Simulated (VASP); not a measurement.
Here is a VASP 6.6.1 calculation.

INCAR

```
SYSTEM = BiPd
PREC     = Accurate       ! precision mode
ENCUT    = 520            ! plane-wave cutoff, eV
EDIFF    = 1E-7           ! SCF threshold, eV
ISMEAR   = -1             ! smearing method
SIGMA    = 0.03           ! smearing width, eV
LREAL    = .FALSE.        ! projectors in reciprocal space
LASPH    = .TRUE.         ! aspherical terms in the spheres
NELM     = 100            ! most SCF steps
ALGO     = Normal         ! electronic algorithm
ISIF     = 2              ! what is computed and relaxed
LWAVE    = .FALSE.        ! write WAVECAR
LCHARG   = .FALSE.        ! write CHGCAR
GGA      = PS             ! functional
NBANDS   = 33             ! bands
```

File KPOINTS:

```
regular mesh
0
G
  9 9 6
  0 0 0
```

File POSCAR:

```
BiPd
1.0
    4.1877010897      0.0000000000      0.0000000000
   -2.0938505449      3.6266555272      0.0000000000
    0.0000000000      0.0000000000      5.6900000000
Bi Pd
2 2
Direct
    0.3333333333      0.6666666667      0.2500000000
    0.6666666667      0.3333333333      0.7500000000
    0.0000000000      0.0000000000      0.0000000000
    0.0000000000      0.0000000000      0.5000000000
```

Potentials or basis: VASP PAW PBE potentials, release 64 (Bi_d, Pd).

Run with:

```console
$ cat potpaw_PBE.64/Bi_d/POTCAR potpaw_PBE.64/Pd/POTCAR > POTCAR
$ mpirun -np 1 vasp_std > vasp.out
```

(1) Estimate the band gap on the k mesh.

(2) Estimate the pressure.

Results:

(1) zero (bands 25 and 26 overlap by 4.10 eV).

(2) 2.5 GPa.

Caveat: the cell differs from its parent crystal (equal xx and yy strain of -1 %); the PAW data sets were made with another functional, which shifts forces and pressure a little; spin-orbit coupling is left out, which moves the levels of the heavy elements.

Time and hardware: the PBEsol single point behind this (4 atoms in its input) needed 95 s of wall time on one MPI rank of virtual AMD Turin. The host was shared with other jobs, which can slow a run.
